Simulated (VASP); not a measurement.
# MgTl (Cmmm) in VASP: a series of runs

The runs below take MgTl through single point, with r2SCAN.

All numbers are computed with VASP 6.6.1; they aren't measurements. Logs are shortened: lines on timing, memory, paths and dates and some standing lists are left out, and cuts for length are marked.

## Step 1: The cell of the first run

The structure is orthorhombic, space group Cmmm (No. 65). Conventional cell: a = 4.948 Å, b = 5.333 Å, c = 3.635 Å, α = 90.00°, β = 90.00°, γ = 90.00°. Within 4.0 Å of Mg (site symmetry mmm) lie 8 Tl at 3.07 to 3.23 Å and 6 Mg at 3.63 to 3.64 Å. Within 4.0 Å of Tl (site symmetry mmm) lie 8 Mg at 3.07 to 3.23 Å and 6 Tl at 3.63 to 3.64 Å.

## Step 2: Single point, r2SCAN (strain -0.0750 x Voigt [0, 0, 0, 0, 0, 1])

POSCAR

```
MgTl
1.0
    3.6350000000     -0.1363125000      0.0000000000
   -0.1363125000      3.6350000000      0.0000000000
    0.0000000000      0.0000000000      3.6350000000
Mg Tl
1 1
Direct
    0.0000000000      0.0000000000      0.0000000000
    0.5000000000      0.5000000000      0.5000000000
```

INCAR.step1

```
SYSTEM = MgTl
  ALGO = Normal
  EDIFF = 1E-4
  ENCUT = 520
  GGA = PE
  ISMEAR = 0
  LASPH = .True.
  LCHARG = .False.
  LREAL = .False.
  LWAVE = .True.
  NBANDS = 14
  NELM = 80
  PREC = Accurate
  SIGMA = 0.15
```

INCAR.step2

```
SYSTEM = MgTl
  ALGO = Normal
  EDIFF = 1E-6
  ENCUT = 520
  ISIF = 2
  ISMEAR = 0
  ISTART = 1
  LASPH = .True.
  LCHARG = .True.
  LELF = .True.
  LMIXTAU = .True.
  LREAL = .False.
  LVHAR = .True.
  LWAVE = .False.
  METAGGA = R2SCAN
  NBANDS = 14
  NELM = 80
  PREC = Accurate
  SIGMA = 0.15
```

KPOINTS

```
k-points
0
Gamma
  14 14 14
  0 0 0
```

Potentials or basis: VASP PAW PBE potentials, release 64 (Mg, Tl_d).

On the command line:

```
$ cat potpaw_PBE.64/Mg/POTCAR potpaw_PBE.64/Tl_d/POTCAR > POTCAR
$ cp INCAR.step1 INCAR
$ mpirun -np 1 vasp_std > vasp.out
$ cp INCAR.step2 INCAR
$ mpirun -np 1 vasp_std > vasp.out
```

OUTCAR:

```text
SYSTEM = MgTl
   EDIFF = 1E-6
   ENCUT = 520
   ISIF = 2
   ISMEAR = 0
   ISTART = 1
   LASPH = .True.
   LREAL = .False.
   METAGGA = R2SCAN
   NELM = 80
   PREC = Accurate

 ion  position               nearest neighbor table
   1  0.000  0.000  0.000-   2 3.07   2 3.07   2 3.07   2 3.07   2 3.23   2 3.23   2 3.23   2 3.23

   2  0.500  0.500  0.500-   1 3.07   1 3.07   1 3.07   1 3.07   1 3.23   1 3.23   1 3.23   1 3.23

  LATTYP: Found a base centered orthorhombic cell.
 ALAT       =     4.9478913130
 B/A-ratio  =     1.0779220779
 C/A-ratio  =     0.7346563960

  Lattice vectors:

 A1 = (   3.6350000000,  -0.1363125000,   0.0000000000)
 A2 = (  -0.1363125000,   3.6350000000,   0.0000000000)
 A3 = (   0.0000000000,   0.0000000000,   3.6350000000)

Analysis of symmetry for initial positions (statically):
=====================================================================
 Subroutine PRICEL returns:
 Original cell was already a primitive cell.

 Routine SETGRP: Setting up the symmetry group for a
 base centered orthorhombic supercell.

 Subroutine GETGRP returns: Found  8 space group operations
 (whereof  8 operations were pure point group operations)
 out of a pool of  8 trial point group operations.

The static configuration has the point symmetry D_2h.

Analysis of symmetry for dynamics (positions and initial velocities):
=====================================================================
 Subroutine PRICEL returns:
 Original cell was already a primitive cell.

 Routine SETGRP: Setting up the symmetry group for a
 base centered orthorhombic supercell.

 Subroutine GETGRP returns: Found  8 space group operations
 (whereof  8 operations were pure point group operations)
 out of a pool of  8 trial point group operations.

The dynamic configuration has the point symmetry D_2h.

 Subroutine INISYM returns: Found  8 space group operations
 (whereof  8 operations are pure point group operations),
 and found     1 'primitive' translations

----------------------------------------------------------------------------------------

                                     Primitive cell

  volume of cell :      47.9625

  direct lattice vectors                    reciprocal lattice vectors
     3.635000000 -0.136312500  0.000000000     0.275490572  0.010330896  0.000000000
    -0.136312500  3.635000000  0.000000000     0.010330896  0.275490572  0.000000000
     0.000000000  0.000000000  3.635000000     0.000000000  0.000000000  0.275103164

  length of vectors
     3.637554961  3.637554961  3.635000000     0.275684209  0.275684209  0.275103164

  position of ions in fractional coordinates (direct lattice)
     0.000000000  0.000000000  0.000000000
     0.500000000  0.500000000  0.500000000

  ion indices of the primitive-cell ions
   primitive index   ion index
                 1           1
                 2           2

----------------------------------------------------------------------------------------

 KPOINTS: k-points

Automatic generation of k-mesh.
 Grid dimensions read from file:
 generate k-points for:   14   14   14

 Generating k-lattice:

  Cartesian coordinates                     Fractional coordinates (reciprocal lattice)
     0.019677898  0.000737921  0.000000000     0.071428571  0.000000000  0.000000000
     0.000737921  0.019677898  0.000000000     0.000000000  0.071428571  0.000000000
     0.000000000  0.000000000  0.019650226     0.000000000  0.000000000  0.071428571

  Length of vectors
     0.019691729  0.019691729  0.019650226

  Shift w.r.t. Gamma in fractional coordinates (k-lattice)
     0.000000000  0.000000000  0.000000000

 Subroutine IBZKPT returns following result:
 ===========================================

 Found    456 irreducible k-points:

 Following reciprocal coordinates:
            Coordinates               Weight
  0.000000  0.000000  0.000000      1.000000
  0.071429 -0.000000  0.000000      4.000000
  0.142857  0.000000  0.000000      4.000000
  0.214286 -0.000000  0.000000      4.000000
  0.285714  0.000000  0.000000      4.000000
  0.357143 -0.000000  0.000000      4.000000
[... 16 lines left out ...]
  0.214286  0.142857  0.000000      4.000000
  0.285714  0.142857  0.000000      4.000000
 [... further k-points ...]
   k-points           NKPTS =    456   k-points in BZ     NKDIM =    456   number of bands    NBANDS=     14
   number of dos      NEDOS =    301   number of ions     NIONS =      2
   total plane-waves  NPLWV =  21952
   dimension x,y,z NGX =    28 NGY =   28 NGZ =   28
   dimension x,y,z NGXF=    56 NGYF=   56 NGZF=   56
   ions per type =               1   1
   NGX,Y,Z   is equivalent  to a cutoff of  12.80, 12.80, 12.81 a.u.
   NGXF,Y,Z  is equivalent  to a cutoff of  25.59, 25.59, 25.61 a.u.
 SYSTEM =  MgTl
   PREC   = accura    normal or accurate (medium, high low for compatibility)
   ISTART =      1    job   : 0-new  1-cont  2-samecut
   ICHARG =      0    charge: 1-file 2-atom 10-const
   ISPIN  =      1    spin polarized calculation?
   LNONCOLLINEAR =      F non collinear calculations
   LSORBIT =      F    spin-orbit coupling
   LASPH  =      T    aspherical Exc in radial PAW
   ENCUT  =  520.0 eV  38.22 Ry    6.18 a.u.   6.76  6.76  6.76*2*pi/ulx,y,z
   NELM   =     80;   NELMIN=  2; NELMDL=  0     # of ELM steps
   EDIFF  = 0.1E-05   stopping-criterion for ELM
   LREAL  =      F    real-space projection
   EDIFFG = 0.1E-04   stopping-criterion for IOM
   NSW    =      0    number of steps for IOM
   IBRION =     -1    ionic relax: 0-MD 1-quasi-New 2-CG
   NFREE  =      0    steps in history (QN), initial steepest desc. (CG)
   ISIF   =      2    stress and relaxation
   ISYM   =      2    0-nonsym 1-usesym 2-fastsym
   POTIM  = 0.5000    time-step for ionic-motion
   TEBEG  =    0.0;   TEEND  =   0.0 temperature during run
   PSTRESS=    0.0 pullay stress
   NELECT =      15.0000    total number of electrons
   NUPDOWN=      -1.0000    fix difference up-down
   EMIN   =  10.00;   EMAX   =-10.00  energy-range for DOS
   EFERMI =   0.00;   METHOD = LEGACY
   ISMEAR =     0;   SIGMA  =   0.15  broadening in eV -4-tet -1-fermi 0-gaus
   EFERMI_NEDOS =   21; number of points for ismear=-14 and -15
   IALGO  =     38    algorithm
   IMIX   =      4    mixing-type and parameters
     AMIX     =   0.40;   BMIX     =  1.00
     AMIX_MAG =   1.60;   BMIX_MAG =  1.00
  volume/ion in A,a.u.               =      23.98       161.83
  Fermi-wavevector in a.u.,A,eV,Ry     =   1.111232  2.099923 16.800957  1.234836
  Thomas-Fermi vector in A             =   2.247792
   LORBIT       =      0    0 simple, 1 ext, 2 COOP (PROOUT), +10 PAW based schemes
   METAGGA = R2SCAN    functional components
   LHFCALC =     F    Hartree Fock is set to
   AEXX    =    0.0000 exact exchange contribution
   IVDW    =     0    specifies the selected vdW correction
   LEPSILON=     F    determine dielectric tensor
   LRPA    =     F    only Hartree local field effects (RPA)
 non-spin polarized calculation
 Gauss-broadening in eV      SIGMA  =   0.15
  energy-cutoff  :      520.00
  volume of cell :       47.96
 maximum number of plane-waves:      1310
   NGX = 13   NGY = 13   NGZ = 13

 number of electron      14.9999994 magnetization

 Free energy of the ion-electron system (eV)
  ---------------------------------------------------
  ext. energy  EPLUGINS =         0.00000000
  ---------------------------------------------------
  free energy    TOTEN  =       -57.39176090 eV

  energy without entropy =      -57.38519667  energy(sigma->0) =      -57.38847878

 E-fermi :   5.5849     XC(G=0): -10.5114

 val. band max:        5.5813448568   @ k =   0.1429   0.1429   0.1429
 cond. band min:       5.5881072480   @ k =   0.2857   0.2857   0.5000
 fundamental gap:      0.0067623912
 Fermi energy:         5.5848659973

 k-point     1 :       0.0000    0.0000    0.0000
  band No.  band energies     occupation
      1      -6.7444      2.00000
      2      -6.7375      2.00000
      3      -6.3982      2.00000
      4      -6.3762      2.00000
      5      -6.3481      2.00000
      6      -4.5899      2.00000
      7       7.8927      0.00000
      8       8.1231      0.00000
      9       8.4675      0.00000
     10       9.6090      0.00000
     11      11.1033      0.00000
     12      11.1401      0.00000
     13      18.6508      0.00000
     14      20.2159      0.00000

 k-point     2 :       0.0714   -0.0000    0.0000
  band No.  band energies     occupation
      1      -6.7413      2.00000
      2      -6.7237      2.00000
      3      -6.4014      2.00000
      4      -6.3829      2.00000
      5      -6.3511      2.00000
      6      -4.5265      2.00000
      7       7.1646      0.00000
      8       8.1954      0.00000
      9       8.3106      0.00000
     10       9.9972      0.00000
     11      11.1448      0.00000
     12      11.8403      0.00000
     13      17.9377      0.00000
     14      19.2053      0.00000

 k-point     3 :       0.1429    0.0000    0.0000
  band No.  band energies     occupation
      1      -6.7356      2.00000
      2      -6.6833      2.00000
      3      -6.4136      2.00000
      4      -6.4015      2.00000
      5      -6.3567      2.00000
      6      -4.3350      2.00000
      7       5.7395      0.14496
      8       8.4087      0.00000
      9       8.4622      0.00000
     10      10.2961      0.00000
     11      11.2416      0.00000
     12      13.4466      0.00000
     13      16.7977      0.00000
     14      17.8530      0.00000

 k-point     4 :       0.2143   -0.0000    0.0000
  band No.  band energies     occupation
      1      -6.7280      2.00000
      2      -6.6278      2.00000
      3      -6.4362      2.00000
      4      -6.4280      2.00000
      5      -6.3594      2.00000
      6      -4.0142      2.00000
      7       4.2995      2.00000
      8       8.7524      0.00000
      9       8.7546      0.00000
     10      10.5914      0.00000
     11      11.3996      0.00000
     12      15.3118      0.00000
     13      15.7055      0.00000
     14      16.5740      0.00000

 k-point     5 :       0.2857    0.0000    0.0000
  band No.  band energies     occupation
      1      -6.7196      2.00000
      2      -6.5708      2.00000
      3      -6.4643      2.00000
      4      -6.4559      2.00000
      5      -6.3590      2.00000
      6      -3.5703      2.00000
      7       2.9539      2.00000
      8       9.1417      0.00000
      9       9.2057      0.00000
     10      10.9483      0.00000
     11      11.6127      0.00000
[... 276 lines left out ...]
 k-point    22 :       0.1429    0.1429    0.0000
  band No.  band energies     occupation
      1      -6.7061      2.00000
      2      -6.6480      2.00000
      3      -6.4251      2.00000
      4      -6.4221      2.00000
      5      -6.3725      2.00000
      6      -4.0485      2.00000
      7       5.4087      1.90321
      8       6.2753      0.00000
      9       8.7378      0.00000
     10      10.9340      0.00000
     11      13.5215      0.00000
     12      14.0573      0.00000
     13      16.7244      0.00000
     14      17.3889      0.00000

 k-point    23 :       0.2143    0.1429    0.0000
  band No.  band energies     occupation
      1      -6.6926      2.00000
      2      -6.5948      2.00000
      3      -6.4555      2.00000
      4      -6.4387      2.00000
      5      -6.3811      2.00000
      6      -3.7147      2.00000
      7       4.3010      2.00000
      8       6.1587      0.00000
      9       9.1036      0.00000
     10      11.1736      0.00000
     11      13.9001      0.00000
     12      15.3032      0.00000
     13      15.8648      0.00000
     14      16.4115      0.00000

 k-point    24 :       0.2857    0.1429    0.0000
  band No.  band energies     occupation
      1      -6.6825      2.00000
      2      -6.5363      2.00000
      3      -6.4881      2.00000
      4      -6.4636      2.00000
      5      -6.3834      2.00000
      6      -3.2622      2.00000
      7       3.0255      2.00000
      8       6.4372      0.00000
      9       9.5780      0.00000
     10      11.4370      0.00000
     11      13.5949      0.00000
     12      14.7314      0.00000
     13      15.3256      0.00000
     14      16.6855      0.00000

 [... further k-points ...]
[... 5 lines left out ...]
  --------------------------------------------------------------------------------------
  -------------------------------------------------------------------------------------
  Total       -0.0386722     -0.0386722     -0.0925719      0.1627864      0.0000000      0.0000000
  in kB       -1.2918369     -1.2918369     -3.0923435      5.4378439      0.0000000      0.0000000
  external PRESSURE =      -1.8920057 kB  Pullay stress =       0.0000000 kB

 VOLUME and BASIS-vectors are now :
 -----------------------------------------------------------------------------
  energy-cutoff  :      520.00
  volume of cell :       47.96
      direct lattice vectors                 reciprocal lattice vectors
     3.635000000 -0.136312500  0.000000000     0.275490572  0.010330896  0.000000000
    -0.136312500  3.635000000  0.000000000     0.010330896  0.275490572  0.000000000
     0.000000000  0.000000000  3.635000000     0.000000000  0.000000000  0.275103164

 POSITION                                       TOTAL-FORCE (eV/Angst)
 -----------------------------------------------------------------------------------
      0.00000      0.00000      0.00000        -0.000000      0.000000      0.000000
      1.74934      1.74934      1.81750         0.000000      0.000000      0.000000
 -----------------------------------------------------------------------------------
    total drift:                                0.000000      0.000000      0.000000

  FREE ENERGIE OF THE ION-ELECTRON SYSTEM (eV)
  ---------------------------------------------------
  free  energy   TOTEN  =       -57.3917609016 eV

  energy  without entropy=      -57.3851966668  energy(sigma->0) =      -57.38847878
```

It took 7.6 min on 1 thread of Intel Xeon Platinum 8488C (Sapphire Rapids), shared host; peak memory 0.44 GiB.

What came out:

```yaml
Free_energy: -57.3918 eV
Pressure: -0.2 GPa
Band_gap_on_the_k_mesh: zero (an odd number of electrons rules out a gap without spin polarisation)
```

Stress tensor (GPa, compression positive):
```
-0.13  0.54  0.00
 0.54 -0.13  0.00
 0.00  0.00 -0.31
```

Caveat: the cell differs from its parent crystal (strain -0.0750 x Voigt [0, 0, 0, 0, 0, 1]); the PAW data sets were made with another functional, which shifts forces and pressure a little; spin-orbit coupling is left out, which moves the levels of the heavy elements.

## Step 3: Single point, r2SCAN (strain +0.0562 x Voigt [0, 0, 0, 0, 0, 1])

POSCAR

```
MgTl
1.0
    3.6350000000      0.1021435000      0.0000000000
    0.1021435000      3.6350000000      0.0000000000
    0.0000000000      0.0000000000      3.6350000000
Mg Tl
1 1
Direct
    0.0000000000      0.0000000000      0.0000000000
    0.5000000000      0.5000000000      0.5000000000
```

INCAR.step1

```
ALGO = Normal
EDIFF = 1E-4
ENCUT = 520
GGA = PE
ISMEAR = 0
LASPH = True
LCHARG = False
LREAL = False
LWAVE = True
NBANDS = 14
NELM = 80
PREC = Accurate
SIGMA = 0.15
```

INCAR.step2

```
ALGO = Normal
EDIFF = 1E-6
ENCUT = 520
ISIF = 2
ISMEAR = 0
ISTART = 1
LASPH = True
LCHARG = False
LMIXTAU = True
LREAL = False
LWAVE = False
METAGGA = R2SCAN
NBANDS = 14
NELM = 80
PREC = Accurate
SIGMA = 0.15
```

KPOINTS

```
k-points
0
Gamma
  14 14 14
```

Potentials or basis: VASP PAW PBE potentials, release 64 (Mg, Tl_d).

On the command line:

```
$ cat potpaw_PBE.64/Mg/POTCAR potpaw_PBE.64/Tl_d/POTCAR > POTCAR
$ cp INCAR.step1 INCAR
$ mpirun -np 1 vasp_std > vasp.out
$ cp INCAR.step2 INCAR
$ mpirun -np 1 vasp_std > vasp.out
```

It took 8.1 min on 1 thread of Intel Xeon Platinum 8488C (Sapphire Rapids), shared host; peak memory 0.44 GiB.

It converged, with:

- Free energy: -57.3942 eV
- Pressure: -0.3 GPa
- Band gap on the k mesh: zero (an odd number of electrons rules out a gap without spin polarisation)

Stress tensor (GPa, compression positive):
```
-0.25 -0.34  0.00
-0.34 -0.25  0.00
 0.00  0.00 -0.36
```

Levels at points of the mesh, in eV from the Fermi level:
```csv
k point,band 6,band 7,band 8,band 9,band 10,band 11
"(0.00, 0.00, 0.00)",-10.18,2.35,2.54,2.78,4.00,5.51
"(0.50, 0.00, 0.00)",-7.80,-5.19,4.71,4.87,6.22,6.47
"(0.50, 0.50, 0.00)",-5.77,-3.03,-2.60,-0.03,7.44,9.04
"(0.00, 0.00, 0.50)",-7.80,-5.20,4.66,5.13,6.37,6.43
"(0.50, 0.00, 0.50)",-5.74,-2.83,-2.82,-0.09,7.35,8.43
"(0.50, 0.50, 0.50)",-3.81,-0.54,-0.41,-0.13,1.88,2.21
```

Caveat: the cell differs from its parent crystal (strain +0.0562 x Voigt [0, 0, 0, 0, 0, 1]); the PAW data sets were made with another functional, which shifts forces and pressure a little; spin-orbit coupling is left out, which moves the levels of the heavy elements.

The gap in the log of VASP goes by the Fermi energy; the results here count the filled bands.